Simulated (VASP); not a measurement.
# CdAg (R-3m) in VASP: further runs, part 2 of 2

VASP 6.6.1.

## Step 3: Electric field gradients, r2SCAN (18.91 Å³/atom)

This run uses another cell than the first one, of 18.91 Å³/atom.

The input, POSCAR:

```
CdAg
1.0
    1.5107047226      0.8722057783      4.7833891744
   -1.5107047226      0.8722057783      4.7833891744
    0.0000000000     -1.7444115566      4.7833891744
Cd Ag
1 1
Direct
    0.5000000000      0.5000000000      0.5000000000
    0.0000000000      0.0000000000      0.0000000000
```

The input, INCAR.step1:

```
PREC = Accurate
ENCUT = 520
ISMEAR = -1
SIGMA = 0.05
LREAL = False
LASPH = True
NELM = 100
NBANDS = 18
GGA = PE
ALGO = Normal
EDIFF = 1E-4
LWAVE = True
LCHARG = False
```

The input, INCAR.step2:

```
PREC = Accurate
ENCUT = 520
EDIFF = 1E-8
ISMEAR = -1
SIGMA = 0.05
LREAL = False
LASPH = True
NELM = 100
ALGO = Normal
ISIF = 2
LWAVE = False
LCHARG = False
METAGGA = R2SCAN
LMIXTAU = True
LEFG = True
NBANDS = 18
ISTART = 1
```

The input, KPOINTS:

```
Automatic mesh
0
Gamma
  14 14 14
```

Potentials or basis: VASP PAW PBE potentials, release 64 (Cd, Ag).

The run is started by

```console
cat potpaw_PBE.64/Cd/POTCAR potpaw_PBE.64/Ag/POTCAR > POTCAR
cp INCAR.step1 INCAR
mpirun -np 1 vasp_std > vasp.out
cp INCAR.step2 INCAR
mpirun -np 1 vasp_std > vasp.out
```

OUTCAR:

```text
PREC = Accurate
   ENCUT = 520
   EDIFF = 1E-8
   ISMEAR = -1
   LREAL = False
   LASPH = True
   NELM = 100
   ISIF = 2
   METAGGA = R2SCAN
   ISTART = 1

 ion  position               nearest neighbor table
   1  0.500  0.500  0.500-   2 2.96   2 2.96   2 2.96   2 2.96   2 2.96   2 2.96
   2  0.000  0.000  0.000-   1 2.96   1 2.96   1 2.96   1 2.96   1 2.96   1 2.96

  LATTYP: Found a trigonal (rhomboedric) cell.
 ALAT       =     5.0915404027
 COS(alpha) =     0.8239278041

  Lattice vectors:

 A1 = (   1.5107047226,   0.8722057783,   4.7833891744)
 A2 = (  -1.5107047226,   0.8722057783,   4.7833891744)
 A3 = (   0.0000000000,  -1.7444115566,   4.7833891744)

Analysis of symmetry for initial positions (statically):
=====================================================================
 Subroutine PRICEL returns:
 Original cell was already a primitive cell.

 Routine SETGRP: Setting up the symmetry group for a
 trigonal (rhombohedral) supercell.

 Subroutine GETGRP returns: Found 12 space group operations
 (whereof 12 operations were pure point group operations)
 out of a pool of 12 trial point group operations.

The static configuration has the point symmetry D_3d.

Analysis of symmetry for dynamics (positions and initial velocities):
=====================================================================
 Subroutine PRICEL returns:
 Original cell was already a primitive cell.

 Routine SETGRP: Setting up the symmetry group for a
 trigonal (rhombohedral) supercell.

 Subroutine GETGRP returns: Found 12 space group operations
 (whereof 12 operations were pure point group operations)
 out of a pool of 12 trial point group operations.

The dynamic configuration has the point symmetry D_3d.

 Subroutine INISYM returns: Found 12 space group operations
 (whereof 12 operations are pure point group operations),
 and found     1 'primitive' translations

----------------------------------------------------------------------------------------

                                     Primitive cell

  volume of cell :      37.8169

  direct lattice vectors                    reciprocal lattice vectors
     1.510704723  0.872205778  4.783389174     0.330971362  0.191086405  0.069685598
    -1.510704723  0.872205778  4.783389174    -0.330971362  0.191086405  0.069685598
     0.000000000 -1.744411557  4.783389174     0.000000000 -0.382172810  0.069685598

  length of vectors
     5.091540403  5.091540403  5.091540403     0.388474117  0.388474117  0.388474117

  position of ions in fractional coordinates (direct lattice)
     0.500000000  0.500000000  0.500000000
     0.000000000  0.000000000  0.000000000

  ion indices of the primitive-cell ions
   primitive index   ion index
                 1           1
                 2           2

----------------------------------------------------------------------------------------

 KPOINTS: Automatic mesh

Automatic generation of k-mesh.
 Grid dimensions read from file:
 generate k-points for:   14   14   14
[... 71 lines left out ...]
   ISYM   =      2    0-nonsym 1-usesym 2-fastsym
   POTIM  = 0.5000    time-step for ionic-motion
   TEBEG  =    0.0;   TEEND  =   0.0 temperature during run
   PSTRESS=    0.0 pullay stress
   NELECT =      23.0000    total number of electrons
   NUPDOWN=      -1.0000    fix difference up-down
   EMIN   =  10.00;   EMAX   =-10.00  energy-range for DOS
   EFERMI =   0.00;   METHOD = LEGACY
   ISMEAR =    -1;   SIGMA  =   0.05  broadening in eV -4-tet -1-fermi 0-gaus
   EFERMI_NEDOS =   21; number of points for ismear=-14 and -15
   IALGO  =     38    algorithm
   IMIX   =      4    mixing-type and parameters
     AMIX     =   0.40;   BMIX     =  1.00
     AMIX_MAG =   1.60;   BMIX_MAG =  1.00
  volume/ion in A,a.u.               =      18.91       127.60
  Fermi-wavevector in a.u.,A,eV,Ry     =   1.387040  2.621125 26.175970  1.923880
  Thomas-Fermi vector in A             =   2.511299
   LORBIT       =      0    0 simple, 1 ext, 2 COOP (PROOUT), +10 PAW based schemes
   METAGGA = R2SCAN    functional components
   LHFCALC =     F    Hartree Fock is set to
   AEXX    =    0.0000 exact exchange contribution
   IVDW    =     0    specifies the selected vdW correction
   LEPSILON=     F    determine dielectric tensor
   LRPA    =     F    only Hartree local field effects (RPA)
 non-spin polarized calculation
  energy-cutoff  :      520.00
  volume of cell :       37.82
 maximum number of plane-waves:      1035
 NGX is ok and might be reduce to    40
   NGX = 19   NGY = 19   NGZ = 19

 number of electron      22.9999997 magnetization

 Free energy of the ion-electron system (eV)
  ---------------------------------------------------
  ext. energy  EPLUGINS =         0.00000000
  ---------------------------------------------------
  free energy    TOTEN  =       -41.52863770 eV

  energy without entropy =      -41.52456141  energy(sigma->0) =      -41.52659956

 E-fermi :   5.6320     XC(G=0): -12.5019

 val. band max:        5.6187316898   @ k =   0.4286   0.4286   0.0000
 cond. band min:       5.6397449451   @ k =   0.2143   0.0000   0.0000
 fundamental gap:      0.0210132553
 Fermi energy:         5.6319549198

 k-point     1 :       0.0000    0.0000    0.0000
  band No.  band energies     occupation
      1      -4.5559      2.00000
      2      -4.0801      2.00000
      3      -4.0801      2.00000
      4      -3.5121      2.00000
      5      -3.5121      2.00000
      6      -3.3712      2.00000
[... 481 lines left out ...]
      5      -3.5895      2.00000
      6      -1.7400      2.00000
[... 10 lines left out ...]
     17      18.6245      0.00000
     18      22.7062      0.00000

 [... further k-points ...]

------------------------ aborting loop because EDIFF is reached ----------------------------------------

  FORCE on cell =-STRESS in cart. coord.  units (eV):
  Direction    XX          YY          ZZ          XY          YZ          ZX
  --------------------------------------------------------------------------------------
  -------------------------------------------------------------------------------------
  Total       -0.0619350     -0.0619350      0.1102562      0.0000000      0.0000000      0.0000000
  in kB       -2.6239830     -2.6239830      4.6711949      0.0000000      0.0000000      0.0000000
  external PRESSURE =      -0.1922570 kB  Pullay stress =       0.0000000 kB

 VOLUME and BASIS-vectors are now :
 -----------------------------------------------------------------------------
  energy-cutoff  :      520.00
  volume of cell :       37.82
      direct lattice vectors                 reciprocal lattice vectors
     1.510704723  0.872205778  4.783389174     0.330971362  0.191086405  0.069685598
    -1.510704723  0.872205778  4.783389174    -0.330971362  0.191086405  0.069685598
     0.000000000 -1.744411557  4.783389174     0.000000000 -0.382172810  0.069685598

 POSITION                                       TOTAL-FORCE (eV/Angst)
 -----------------------------------------------------------------------------------
      0.00000      0.00000      7.17508        -0.000000      0.000000     -0.000000
      0.00000      0.00000      0.00000         0.000000     -0.000000      0.000000
 -----------------------------------------------------------------------------------
    total drift:                               -0.000000      0.000000     -0.000000

  FREE ENERGIE OF THE ION-ELECTRON SYSTEM (eV)
  ---------------------------------------------------
  free  energy   TOTEN  =       -41.5286377035 eV

  energy  without entropy=      -41.5245614140  energy(sigma->0) =      -41.52659956

 Electric field gradients (V/A^2)
---------------------------------------------------------------------
 ion       V_xx      V_yy      V_zz      V_xy      V_xz      V_yz
---------------------------------------------------------------------
   1      11.058    11.058   -22.116     0.000    -0.000    -0.000
   2      -0.685    -0.685     1.371     0.000    -0.000     0.000
---------------------------------------------------------------------

 Electric field gradients after diagonalization (V/A^2)
 (convention: |V_zz| > |V_xx| > |V_yy|)
----------------------------------------------------------------------
 ion       V_xx      V_yy      V_zz     asymmetry (V_yy - V_xx)/ V_zz
----------------------------------------------------------------------
   1      11.058    11.058   -22.116       0.000
   2      -0.685    -0.685     1.371       0.000
----------------------------------------------------------------------

           NMR quadrupolar parameters

 Cq : quadrupolar parameter    Cq=e*Q*V_zz/h
 eta: asymmetry parameters     (V_yy - V_xx)/ V_zz
 Q  : nuclear electric quadrupole moment in mb (millibarn)
----------------------------------------------------------------------
 ion       Cq(MHz)       eta       Q (mb)
----------------------------------------------------------------------
   1      -0.053       0.000       1.000
   2       0.003       0.000       1.000
----------------------------------------------------------------------
```

OUTCAR.step1:

```text
PREC = Accurate
   ENCUT = 520
   ISMEAR = -1
   LREAL = False
   LASPH = True
[... 726 lines left out ...]
      0.00000      0.00000      7.17508         0.000000      0.000000      0.000000
      0.00000      0.00000      0.00000        -0.000000     -0.000000     -0.000000
 -----------------------------------------------------------------------------------
    total drift:                               -0.000000      0.000000     -0.000000

  FREE ENERGIE OF THE ION-ELECTRON SYSTEM (eV)
  ---------------------------------------------------
  free  energy   TOTEN  =        -3.5283641098 eV

  energy  without entropy=       -3.5240250583  energy(sigma->0) =       -3.52619458
```

OSZICAR.step1:

```text
N       E                     dE             d eps       ncg     rms          rms(c)
DAV:   1     0.151542618907E+03    0.15154E+03   -0.11907E+04 10520   0.123E+03
DAV:   2    -0.726438056274E+00   -0.15227E+03   -0.14585E+03 10674   0.310E+02
DAV:   3    -0.383302492009E+01   -0.31066E+01   -0.30992E+01 11918   0.512E+01
DAV:   4    -0.384141974066E+01   -0.83948E-02   -0.83940E-02 11272   0.245E+00
DAV:   5    -0.384148369782E+01   -0.63957E-04   -0.63957E-04 11420   0.227E-01    0.591E+00
DAV:   6    -0.355186995869E+01    0.28961E+00   -0.91303E-01 11020   0.988E+00    0.418E+00
DAV:   7    -0.353173801493E+01    0.20132E-01   -0.41047E-02 10838   0.221E+00    0.243E+00
DAV:   8    -0.352859372556E+01    0.31443E-02   -0.13842E-02 11296   0.106E+00    0.219E-01
DAV:   9    -0.352837044370E+01    0.22328E-03   -0.10248E-03 11016   0.327E-01    0.940E-02
DAV:  10    -0.352836410983E+01    0.63339E-05   -0.13973E-04  8644   0.854E-02
   1 F= -.35283641E+01 E0= -.35261946E+01  d E =-.433905E-02
```

Run time: 22 min. Hardware: 1 thread of Intel Xeon Platinum 8488C (Sapphire Rapids), shared host; peak memory 0.41 GiB.

Results:

```yaml
Free_energy: -41.5286 eV
Pressure: 0.0 GPa
Band_gap_on_the_k_mesh: zero (an odd number of electrons rules out a gap without spin polarisation)
Largest_electric_field_gradient_by_atom: Cd -22.1; Ag +1.4 V/Å²
```

Levels at points of the mesh, in eV from the Fermi level:
| k point | band 8 | band 9 | band 10 | band 11 | band 12 | band 13 | band 14 | band 15 | band 16 | band 17 |
| --- | --- | --- | --- | --- | --- | --- | --- | --- | --- | --- |
| (0.00, 0.00, 0.00) | -5.08 | -5.08 | -4.36 | -4.36 | -1.55 | 1.47 | 14.35 | 15.21 | 15.21 | 15.46 |
| (0.50, 0.00, 0.00) | -5.21 | -4.73 | -3.77 | -1.64 | -0.82 | 3.87 | 4.40 | 8.92 | 9.51 | 10.73 |
| (0.50, 0.50, 0.00) | -4.52 | -4.46 | -3.77 | -2.02 | 0.27 | 0.72 | 4.23 | 8.53 | 9.44 | 13.85 |
| (0.50, 0.50, 0.50) | -5.36 | -5.14 | -5.14 | -4.45 | -4.45 | 9.34 | 9.81 | 15.55 | 15.66 | 16.34 |

Electric field gradients, principal values (V/Å²):
```
atom   least  middle  greatest (by size)
1 Cd  11.058  11.058             -22.116
2 Ag  -0.685  -0.685               1.371
```

Caveat: without QUAD_EFG the Cq values of the log hold for a quadrupole moment of 1 mb, not for the nuclei; the PAW data sets were made with another functional, which shifts forces and pressure a little.

The gap in the log of VASP goes by the Fermi energy; the results here count the filled bands.